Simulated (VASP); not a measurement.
# AlNi under strain, part 4 of 5

How does the pressure of AlNi answer to a change of volume? The bands are shown for each cell. All runs use PBEsol. Left out of this account: 1 further run (self-consistent run: a reference on another mesh). The start is a cell from a database of measured crystal structures.

VASP 6.6.1; PBEsol, spin-polarised from a ferromagnetic start (one magnetic atom a cell); plane waves and PAW (Al, Ni).

So far, pressure (GPa): step 2 (bands, cell as listed) -3.55; step 3 (cell volume +4.0 %) -9.24; step 4 (cell volume +8.0 %) -13.8; step 5 (bands, sheared, principal strains -1.4, -0.4, +1.8 %) -3.41.

The database entry behind the starting cell differs from later determinations by our own check (about 0.2 % short), so it need not match the best structure at ambient conditions.

## Step 6: Bands, volume times 0.96

The cell is compressed evenly, with fractional positions held.

The input, INCAR:

```
SYSTEM = AlNi
PREC = Accurate
ENCUT = 400
EDIFF = 1E-06
NELM = 100
ISMEAR = -1
SIGMA = 0.05
LREAL = .FALSE.
ALGO = Normal
GGA = PS
NBANDS = 20
ISPIN = 2
MAGMOM = 0 1
LASPH = .TRUE.
LMAXMIX = 4
LORBIT = 11
LWAVE = .FALSE.
LCHARG = .FALSE.
KPAR = 2
```

The input, POSCAR:

```
AlNi
1.0
    2.8420627945      0.0000000000      0.0000000000
    0.0000000000      2.8420627945      0.0000000000
    0.0000000000      0.0000000000      2.8420627945
Al Ni
1 1
Direct
    0.0000000000      0.0000000000      0.0000000000
    0.5000000000      0.5000000000      0.5000000000
```

The input, KPOINTS:

```
Automatic mesh
0
Gamma
13 13 13
0 0 0
```

The input, KPOINTS_OPT:

```
Line mode
16
Line-mode
Reciprocal
  0.00000000   0.00000000   0.00000000 GAMMA
  0.00000000   0.50000000   0.00000000 X

  0.00000000   0.50000000   0.00000000 X
  0.50000000   0.50000000   0.00000000 M

  0.50000000   0.50000000   0.00000000 M
  0.00000000   0.00000000   0.00000000 GAMMA

  0.00000000   0.00000000   0.00000000 GAMMA
  0.50000000   0.50000000   0.50000000 R

  0.50000000   0.50000000   0.50000000 R
  0.00000000   0.50000000   0.00000000 X

  0.50000000   0.50000000   0.00000000 M
  0.50000000   0.50000000   0.50000000 R
```

Potentials, in the order of the species: Al and Ni (PBE family, release 64).

Launch:

```
$ mpirun -np 2 vasp_std
```

The log of the run:

```text
[... set-up lines as in an earlier step ...]
 entering main loop
       N       E                     dE             d eps       ncg     rms          rms(c)
DAV:   1     0.409567928137E+02    0.40957E+02   -0.42681E+03  7120   0.588E+02
DAV:   2    -0.106547169948E+02   -0.51612E+02   -0.45260E+02  7200   0.137E+02
DAV:   3    -0.131745419781E+02   -0.25198E+01   -0.24587E+01  8032   0.312E+01
DAV:   4    -0.132023388605E+02   -0.27797E-01   -0.27778E-01  7892   0.296E+00
DAV:   5    -0.132028720225E+02   -0.53316E-03   -0.53314E-03  7956   0.436E-01    0.135E+01
DAV:   6    -0.153579778199E+02   -0.21551E+01   -0.43921E+01  8156   0.722E+01    0.169E+01
DAV:   7    -0.116194766173E+02    0.37385E+01   -0.12970E+01  7872   0.418E+01    0.164E+00
DAV:   8    -0.116032951329E+02    0.16181E-01   -0.26491E-01  9120   0.458E+00    0.106E+00
DAV:   9    -0.115883982328E+02    0.14897E-01   -0.29907E-02  8724   0.154E+00    0.545E-01
DAV:  10    -0.115883749813E+02    0.23251E-04   -0.93411E-04  9384   0.243E-01    0.170E-01
DAV:  11    -0.115882723412E+02    0.10264E-03   -0.56382E-04  9312   0.183E-01    0.774E-02
DAV:  12    -0.115882983441E+02   -0.26003E-04   -0.76614E-05  9068   0.710E-02    0.449E-02
DAV:  13    -0.115882932984E+02    0.50457E-05   -0.14919E-05  9212   0.416E-02    0.114E-02
DAV:  14    -0.115882929713E+02    0.32714E-06   -0.13917E-06  4892   0.116E-02
   1 F= -.11588293E+02 E0= -.11586083E+02  d E =-.442017E-02  mag=    -0.0002
 Start KPOINTS_OPT (optional k-point list driver)
k-point batch [1-84\96]
       N       E                     dE             ncg
DAV:   1     0.120521719265E+05   -0.18087E+05     7132
DAV:   2     0.769987556145E+04   -0.43523E+04     7152
DAV:   3     0.747859413730E+04   -0.22128E+03     8156
DAV:   4     0.747608568983E+04   -0.25084E+01     8128
DAV:   5     0.747603512698E+04   -0.50563E-01     8164
DAV:   6     0.747603341436E+04   -0.17126E-02     8768
DAV:   7     0.747603335995E+04   -0.54409E-04     8180
DAV:   8     0.747603335828E+04   -0.16679E-05     6268
DAV:   9     0.747603335801E+04   -0.27069E-06     5092
k-point batch [85-96\96]
       N       E                     dE             ncg
DAV:   1     0.303630903546E+05   -0.50920E+04     1008
DAV:   2     0.297738220062E+05   -0.58927E+03     1036
DAV:   3     0.297479841319E+05   -0.25838E+02     1260
DAV:   4     0.297477067033E+05   -0.27743E+00     1192
DAV:   5     0.297477009586E+05   -0.57447E-02     1264
DAV:   6     0.297477007713E+05   -0.18726E-03     1280
DAV:   7     0.297477007658E+05   -0.55157E-05     1168
DAV:   8     0.297477007656E+05   -0.19855E-06      916
```

The job ended after 51 s (2 MPI ranks of AMD EPYC 7R43, shared host; peak memory 0.29 GiB).

From OUTCAR (step 6):

```text
   ENCUT  =  400.0 eV  29.40 Ry    5.42 a.u.   4.63  4.63  4.63*2*pi/ulx,y,z

   NELECT =      13.0000    total number of electrons

 E-fermi :  10.4310

 spin component 1
 k-point     1 :       0.0000    0.0000    0.0000
  band No.  band energies     occupation
    ...
      2       7.0087      1.00000
      3       7.0087      1.00000
      4       8.8202      1.00000
      5       8.8202      1.00000
      6       8.8202      1.00000
      7      16.1167      0.00000
      8      16.1167      0.00000
      9      16.1167      0.00000
     10      18.7259      0.00000
     11      18.7259      0.00000
    ...

 k-point     2 :       0.0769    0.0000    0.0000
  band No.  band energies     occupation
    ...
      2       7.0014      1.00000
      3       7.0359      1.00000
      4       8.7704      1.00000
      5       8.7704      1.00000
      6       8.8256      1.00000
      7      14.9909      0.00000
      8      16.2648      0.00000
      9      16.2648      0.00000
     10      18.7288      0.00000
     11      19.7490      0.00000
    ...

  Total        0.5041353      0.5041353      0.5041353     -0.0000000      0.0000000     -0.0000000
  in kB       35.1849302     35.1849302     35.1849302     -0.0000000      0.0000000     -0.0000000
  external PRESSURE =      35.1849302 kB  Pullay stress =       0.0000000 kB

 POSITION                                       TOTAL-FORCE (eV/Angst)
 -----------------------------------------------------------------------------------
      0.00000      0.00000      0.00000         0.000000      0.000000      0.000000
      1.42103      1.42103      1.42103         0.000000      0.000000      0.000000
 -----------------------------------------------------------------------------------
    total drift:                               -0.000000      0.000000      0.000000

  FREE ENERGIE OF THE ION-ELECTRON SYSTEM (eV)
  ---------------------------------------------------
  free  energy   TOTEN  =       -11.5882929713 eV

  energy  without entropy=      -11.5838728041  energy(sigma->0) =      -11.58608289

[... 5 parts as in an earlier step ...]

[... 17 further parts left out ...]
```

This step gave:

* irreducible k-points: 84
* symmetry operations: 48
* free energy (TOTEN): -11.59 eV
* energy at zero smearing: -11.59 eV
* Fermi energy: 10.43 eV
* pressure: 3.518 GPa

Both spin channels agree. Electronic bands along the path, in eV, zero at the Fermi level; # counts the bands kept:

| point | #3 | #4 | #5 | #6 | #7 | #8 | #9 | #10 |
| --- | --- | --- | --- | --- | --- | --- | --- | --- |
| Γ | -3.42 | -1.61 | -1.61 | -1.61 | 5.69 | 5.69 | 5.69 | 8.29 |
| 0.47 of the way | -3.20 | -1.97 | -1.97 | -1.57 | 1.18 | 6.96 | 6.96 | 8.32 |
| X | -2.91 | -2.35 | -2.35 | -1.52 | -0.65 | 8.36 | 10.21 | 10.21 |
| 0.53 of the way | -2.70 | -2.64 | -2.26 | -1.90 | -0.71 | 4.60 | 4.74 | 11.88 |
| M | -2.98 | -2.98 | -2.18 | -2.18 | -1.05 | 1.55 | 2.71 | 12.76 |
| 0.47 of the way | -3.29 | -2.43 | -2.01 | -1.92 | 0.83 | 2.66 | 8.60 | 8.85 |
| Γ | -3.42 | -1.61 | -1.61 | -1.61 | 5.69 | 5.69 | 5.69 | 8.29 |
| 0.53 of the way | -3.35 | -2.37 | -2.21 | -2.21 | 2.26 | 2.26 | 4.33 | 9.82 |
| R | -4.29 | -1.02 | -1.02 | 1.96 | 1.96 | 1.96 | 4.11 | 4.67 |
| 0.47 of the way | -3.47 | -2.26 | -2.22 | -1.14 | -0.55 | 5.12 | 5.37 | 6.06 |
| X | -2.91 | -2.35 | -2.35 | -1.52 | -0.65 | 8.36 | 10.21 | 10.21 |
| jump to M | -2.98 | -2.98 | -2.18 | -2.18 | -1.05 | 1.55 | 2.71 | 12.76 |
| 0.53 of the way | -3.94 | -2.35 | -1.03 | -0.21 | -0.21 | 1.70 | 3.03 | 7.85 |
| R | -4.29 | -1.02 | -1.02 | 1.96 | 1.96 | 1.96 | 4.11 | 4.67 |

Of the projections kept (Al, Ni), the largest for each band there; the rest of the weight can lie on other orbitals:

| point | #3 | #4 | #5 | #6 | #7 | #8 | #9 | #10 |
| --- | --- | --- | --- | --- | --- | --- | --- | --- |
| Γ | Ni 1.00 | Ni 1.00 | Ni 1.00 | Ni 1.00 | Al 0.50 | Al 0.50 | Al 0.50 | Ni 1.00 |
| X | Ni 1.00 | Ni 0.98 | Ni 0.98 | Ni 1.00 | Ni 0.98 | - | Ni 1.00 | Ni 1.00 |
| M | Ni 0.59 | Ni 0.59 | Ni 1.00 | Ni 1.00 | Ni 1.00 | Ni 1.00 | Ni 0.72 | Al 1.00 |
| Γ | Ni 1.00 | Ni 1.00 | Ni 1.00 | Ni 1.00 | Al 0.50 | Al 0.50 | Al 0.50 | Ni 1.00 |
| R | Ni 0.89 | Ni 1.00 | Ni 1.00 | Ni 1.00 | Ni 1.00 | Ni 1.00 | Al 1.00 | Ni 0.68 |
| X | Ni 1.00 | Ni 0.98 | Ni 0.98 | Ni 1.00 | Ni 0.98 | - | Ni 1.00 | Ni 1.00 |

The electronic bands as a text plot (rows in eV, shown from -8.0 to 4.7 only):

```
    4.4 |           *           *   *  ****      * *
    3.9 | *          *         **          ****** *             *
    3.4 |            **  *    **     **                       **
    2.8 |              **   ***        *         *        ****
    2.3 |  *          *   **            **     **
    1.8 |              ***                ******          *******
    1.2 |   *                *                * *              *
    0.7 |                   *                    *            *
    0.2 |    *             *                 *   *
   -0.3 |     **          *                       ***        *
   -0.9 |       **********                  * ***  * ************
   -1.4 |**********              ***       ***  **  *  *** *   *
   -1.9 | ****     **************   ****  **      *****   *   *
   -2.5 |     *********  *****         ***          ******   *
   -3.0 |   ******** *******           *             ********
   -3.5 |****          *    *********** ***        **     ***
   -4.0 |    *          ****               ********          ****
   -4.6 |             *                      ***** *          ***
   -5.1 |     *      *                     **     ***      ***
   -5.6 |           * ****                           *    *
   -6.2 |      *   ***                    *         ***
   -6.7 |        ***      *                           ***
   -7.2 |       **                                      **
   -7.7 |                  *             *
         Γ      X      M          Γ            R        X|M     R
```

 The pressure is 3.52 GPa.

Of the bands kept, 2 cross the Fermi level on this path.

## Step 7: Bands, volume times 0.92

The cell is scaled evenly once more. A prediction first. A parabola through the 4 pressures of evenly scaled cells so far, P = -3.53 -159.0 t +334 t² GPa with t = ln(V/V₁) and V₁ the volume at scale 1, gives 12.05 GPa at t = -0.0834.

INCAR is that of step 6.

The input, POSCAR:

```
AlNi
1.0
    2.8020284083      0.0000000000      0.0000000000
    0.0000000000      2.8020284083      0.0000000000
    0.0000000000      0.0000000000      2.8020284083
Al Ni
1 1
Direct
    0.0000000000      0.0000000000      0.0000000000
    0.5000000000      0.5000000000      0.5000000000
```

KPOINTS is that of step 6.

KPOINTS_OPT is that of step 6.

Launch:

```
$ mpirun -np 2 vasp_std
```

The log of the run:

```text
[... set-up lines as in an earlier step ...]
 entering main loop
       N       E                     dE             d eps       ncg     rms          rms(c)
DAV:   1     0.413559530687E+02    0.41356E+02   -0.41924E+03  7060   0.591E+02
DAV:   2    -0.106510292608E+02   -0.52007E+02   -0.45649E+02  7260   0.138E+02
DAV:   3    -0.131647226491E+02   -0.25137E+01   -0.24636E+01  7904   0.312E+01
DAV:   4    -0.131920900842E+02   -0.27367E-01   -0.27349E-01  7792   0.296E+00
DAV:   5    -0.131926200720E+02   -0.52999E-03   -0.52996E-03  8004   0.437E-01    0.139E+01
DAV:   6    -0.150841692485E+02   -0.18915E+01   -0.41949E+01  8216   0.720E+01    0.162E+01
DAV:   7    -0.115683227083E+02    0.35158E+01   -0.12539E+01  8012   0.416E+01    0.155E+00
DAV:   8    -0.115551063000E+02    0.13216E-01   -0.22098E-01  9004   0.421E+00    0.108E+00
DAV:   9    -0.115398148015E+02    0.15291E-01   -0.27552E-02  9044   0.155E+00    0.525E-01
DAV:  10    -0.115395858581E+02    0.22894E-03   -0.93480E-04  9104   0.237E-01    0.166E-01
DAV:  11    -0.115394879085E+02    0.97950E-04   -0.36973E-04  9360   0.153E-01    0.793E-02
DAV:  12    -0.115395037040E+02   -0.15796E-04   -0.52683E-05  9120   0.624E-02    0.465E-02
DAV:  13    -0.115394988417E+02    0.48624E-05   -0.18469E-05  9224   0.469E-02    0.938E-03
DAV:  14    -0.115394986426E+02    0.19901E-06   -0.10136E-06  4920   0.932E-03
   1 F= -.11539499E+02 E0= -.11537451E+02  d E =-.409466E-02  mag=    -0.0001
 Start KPOINTS_OPT (optional k-point list driver)
k-point batch [1-84\96]
       N       E                     dE             ncg
DAV:   1     0.125553607342E+05   -0.18852E+05     7040
DAV:   2     0.816434764071E+04   -0.43910E+04     7180
DAV:   3     0.793981609006E+04   -0.22453E+03     8092
DAV:   4     0.793729299367E+04   -0.25231E+01     8052
DAV:   5     0.793724221774E+04   -0.50776E-01     8188
DAV:   6     0.793724052729E+04   -0.16904E-02     8784
DAV:   7     0.793724047293E+04   -0.54365E-04     8196
DAV:   8     0.793724047128E+04   -0.16417E-05     6060
DAV:   9     0.793724047100E+04   -0.28086E-06     5108
k-point batch [85-96\96]
       N       E                     dE             ncg
DAV:   1     0.311219134141E+05   -0.49906E+04      996
DAV:   2     0.305076245220E+05   -0.61429E+03     1032
DAV:   3     0.304764919805E+05   -0.31133E+02     1264
DAV:   4     0.304761401531E+05   -0.35183E+00     1160
DAV:   5     0.304761333474E+05   -0.68057E-02     1276
DAV:   6     0.304761331115E+05   -0.23591E-03     1244
DAV:   7     0.304761331036E+05   -0.79702E-05     1272
DAV:   8     0.304761331033E+05   -0.26189E-06      900
```

It took 39 s on 2 MPI ranks; peak memory 0.28 GiB.

OUTCAR, selected parts (step 7):

```text
   ENCUT  =  400.0 eV  29.40 Ry    5.42 a.u.   4.57  4.57  4.57*2*pi/ulx,y,z

   NELECT =      13.0000    total number of electrons

 E-fermi :  11.0283

 spin component 1
 k-point     1 :       0.0000    0.0000    0.0000
  band No.  band energies     occupation
    ...
      2       7.3806      1.00000
      3       7.3806      1.00000
      4       9.3212      1.00000
      5       9.3212      1.00000
      6       9.3212      1.00000
      7      16.9006      0.00000
      8      16.9006      0.00000
      9      16.9006      0.00000
     10      19.4625      0.00000
     11      19.4625      0.00000
    ...

 k-point     2 :       0.0769    0.0000    0.0000
  band No.  band energies     occupation
    ...
      2       7.3743      1.00000
      3       7.4096      1.00000
      4       9.2679      1.00000
      5       9.2679      1.00000
      6       9.3266      1.00000
      7      15.7356      0.00000
      8      17.0530      0.00000
      9      17.0530      0.00000
     10      19.4605      0.00000
     11      20.5327      0.00000
    ...

  Total        1.6918953      1.6918953      1.6918953      0.0000000      0.0000000     -0.0000000
  in kB      123.2158186    123.2158186    123.2158186      0.0000000      0.0000000     -0.0000000
  external PRESSURE =     123.2158186 kB  Pullay stress =       0.0000000 kB

 POSITION                                       TOTAL-FORCE (eV/Angst)
 -----------------------------------------------------------------------------------
      0.00000      0.00000      0.00000         0.000000      0.000000      0.000000
      1.40101      1.40101      1.40101         0.000000      0.000000      0.000000
 -----------------------------------------------------------------------------------
    total drift:                                0.000000     -0.000000      0.000000

  FREE ENERGIE OF THE ION-ELECTRON SYSTEM (eV)
  ---------------------------------------------------
  free  energy   TOTEN  =       -11.5394986426 eV

  energy  without entropy=      -11.5354039846  energy(sigma->0) =      -11.53745131

 magnetization (x)
# of ion       s       p       d       tot
------------------------------------------
    1        0.000   0.000   0.000   0.000
    2       -0.000  -0.000   0.000  -0.000
--------------------------------------------------
tot          0.000  -0.000   0.000   0.000

[... 3 parts as in an earlier step ...]

[... 16 further parts left out ...]
```

Numbers from this step:

| Property | Result |
| --- | --- |
| free energy (TOTEN) | -11.54 eV |
| energy at zero smearing | -11.54 eV |
| Fermi energy | 11.03 eV |
| pressure | 12.32 GPa |

Both spin channels agree. The electronic bands at the labelled points (eV, zero at the Fermi level; # counts the bands kept):

| point | #3 | #4 | #5 | #6 | #7 | #8 | #9 | #10 |
| --- | --- | --- | --- | --- | --- | --- | --- | --- |
| Γ | -3.65 | -1.71 | -1.71 | -1.71 | 5.87 | 5.87 | 5.87 | 8.43 |
| 0.53 of the way | -3.36 | -2.17 | -2.17 | -1.65 | 0.69 | 7.54 | 7.54 | 8.42 |
| X | -3.10 | -2.49 | -2.49 | -1.61 | -0.68 | 8.40 | 10.42 | 10.42 |
| 0.53 of the way | -2.87 | -2.79 | -2.40 | -2.02 | -0.74 | 4.73 | 4.94 | 12.32 |
| M | -3.10 | -3.10 | -2.32 | -2.32 | -1.11 | 1.63 | 2.93 | 13.25 |
| 0.53 of the way | -3.53 | -2.50 | -2.07 | -1.98 | 1.40 | 3.04 | 8.43 | 9.60 |
| Γ | -3.65 | -1.71 | -1.71 | -1.71 | 5.87 | 5.87 | 5.87 | 8.43 |
| 0.53 of the way | -3.54 | -2.51 | -2.35 | -2.35 | 2.33 | 2.33 | 4.60 | 10.05 |
| R | -4.52 | -1.08 | -1.08 | 1.92 | 1.92 | 1.92 | 4.50 | 4.86 |
| 0.47 of the way | -3.67 | -2.41 | -2.36 | -1.21 | -0.57 | 5.21 | 5.55 | 6.40 |
| X | -3.10 | -2.49 | -2.49 | -1.61 | -0.68 | 8.40 | 10.42 | 10.42 |
| jump to M | -3.10 | -3.10 | -2.32 | -2.32 | -1.11 | 1.63 | 2.93 | 13.25 |
| 0.47 of the way | -4.03 | -2.77 | -1.10 | -0.61 | -0.61 | 1.72 | 3.18 | 8.89 |
| R | -4.52 | -1.08 | -1.08 | 1.92 | 1.92 | 1.92 | 4.50 | 4.86 |

Of the projections kept (Al, Ni), the largest for each band there; the rest of the weight can lie on other orbitals:

| point | #3 | #4 | #5 | #6 | #7 | #8 | #9 | #10 |
| --- | --- | --- | --- | --- | --- | --- | --- | --- |
| Γ | Ni 1.00 | Ni 1.00 | Ni 1.00 | Ni 1.00 | Al 0.50 | Al 0.50 | Al 0.50 | Ni 1.00 |
| X | Ni 1.00 | Ni 0.98 | Ni 0.98 | Ni 1.00 | Ni 0.98 | - | Ni 1.00 | Ni 1.00 |
| M | Ni 0.60 | Ni 0.60 | Ni 1.00 | Ni 1.00 | Ni 1.00 | Ni 1.00 | Ni 0.72 | Al 1.00 |
| Γ | Ni 1.00 | Ni 1.00 | Ni 1.00 | Ni 1.00 | Al 0.50 | Al 0.50 | Al 0.50 | Ni 1.00 |
| R | Ni 0.88 | Ni 1.00 | Ni 1.00 | Ni 1.00 | Ni 1.00 | Ni 1.00 | Al 1.00 | Ni 0.68 |
| X | Ni 1.00 | Ni 0.98 | Ni 0.98 | Ni 1.00 | Ni 0.98 | - | Ni 1.00 | Ni 1.00 |

The electronic bands as a text plot (rows in eV, shown from -8.0 to 4.9 only):

```
    4.6 |           *           *      ******    * *
    4.1 | *          *         **   *        **** *            **
    3.5 |            **  *    **     *                       **
    3.0 |              **   **        **         *        ***
    2.5 |  *          *   **  *         **      *
    1.9 |              ***                ******           ******
    1.4 |   *                *                ***         *    *
    0.8 |                   *                   **
    0.3 |    *                               *   *            *
   -0.2 |     *           **                      **         *
   -0.8 |      ********  *                  *      *******  *
   -1.3 |              **                   ******  *     *******
   -1.8 |************       **********    **      *  ******   *
   -2.4 |    ******************       *****        *******   *
   -2.9 |      ************                          *****  *
   -3.4 |******           ****************          **    **
   -4.0 |  **          **  **             **      **        **
   -4.5 |    *        *  **                 ********          ***
   -5.1 |     *      *                      *    **          **
   -5.6 |              **                  *       ***    ***
   -6.1 |      *    ***  *                *         **
   -6.7 |         ***                                 **
   -7.2 |       ***       *                            ***
   -7.7 |                  *             *
         Γ      X      M          Γ            R        X|M     R
```

 The pressure is 12.32 GPa. The parabola predicted 12.05 GPa, -0.28 GPa off.

(Part 4 of 5 ends here.)

[Lines on the potential files, build, host, timing and source positions are cut from VASP's logs without a mark.]

[Logs are printed without paths, hosts, clocks, repeated set-up lines and the standing remarks that a program may print on its own settings, such as how far it seeks lower states.]

[Hosts, paths, dates, database ids (printed as entryN), source tags and the programs' standing remarks are cut or masked in the printed files.]

[A measured line is paired with the nearest computed mode of its activity, which favours agreement.]

[In band tables of VASP the shares of atoms and orbitals are scaled to a sum of 1 inside the atoms' spheres.]
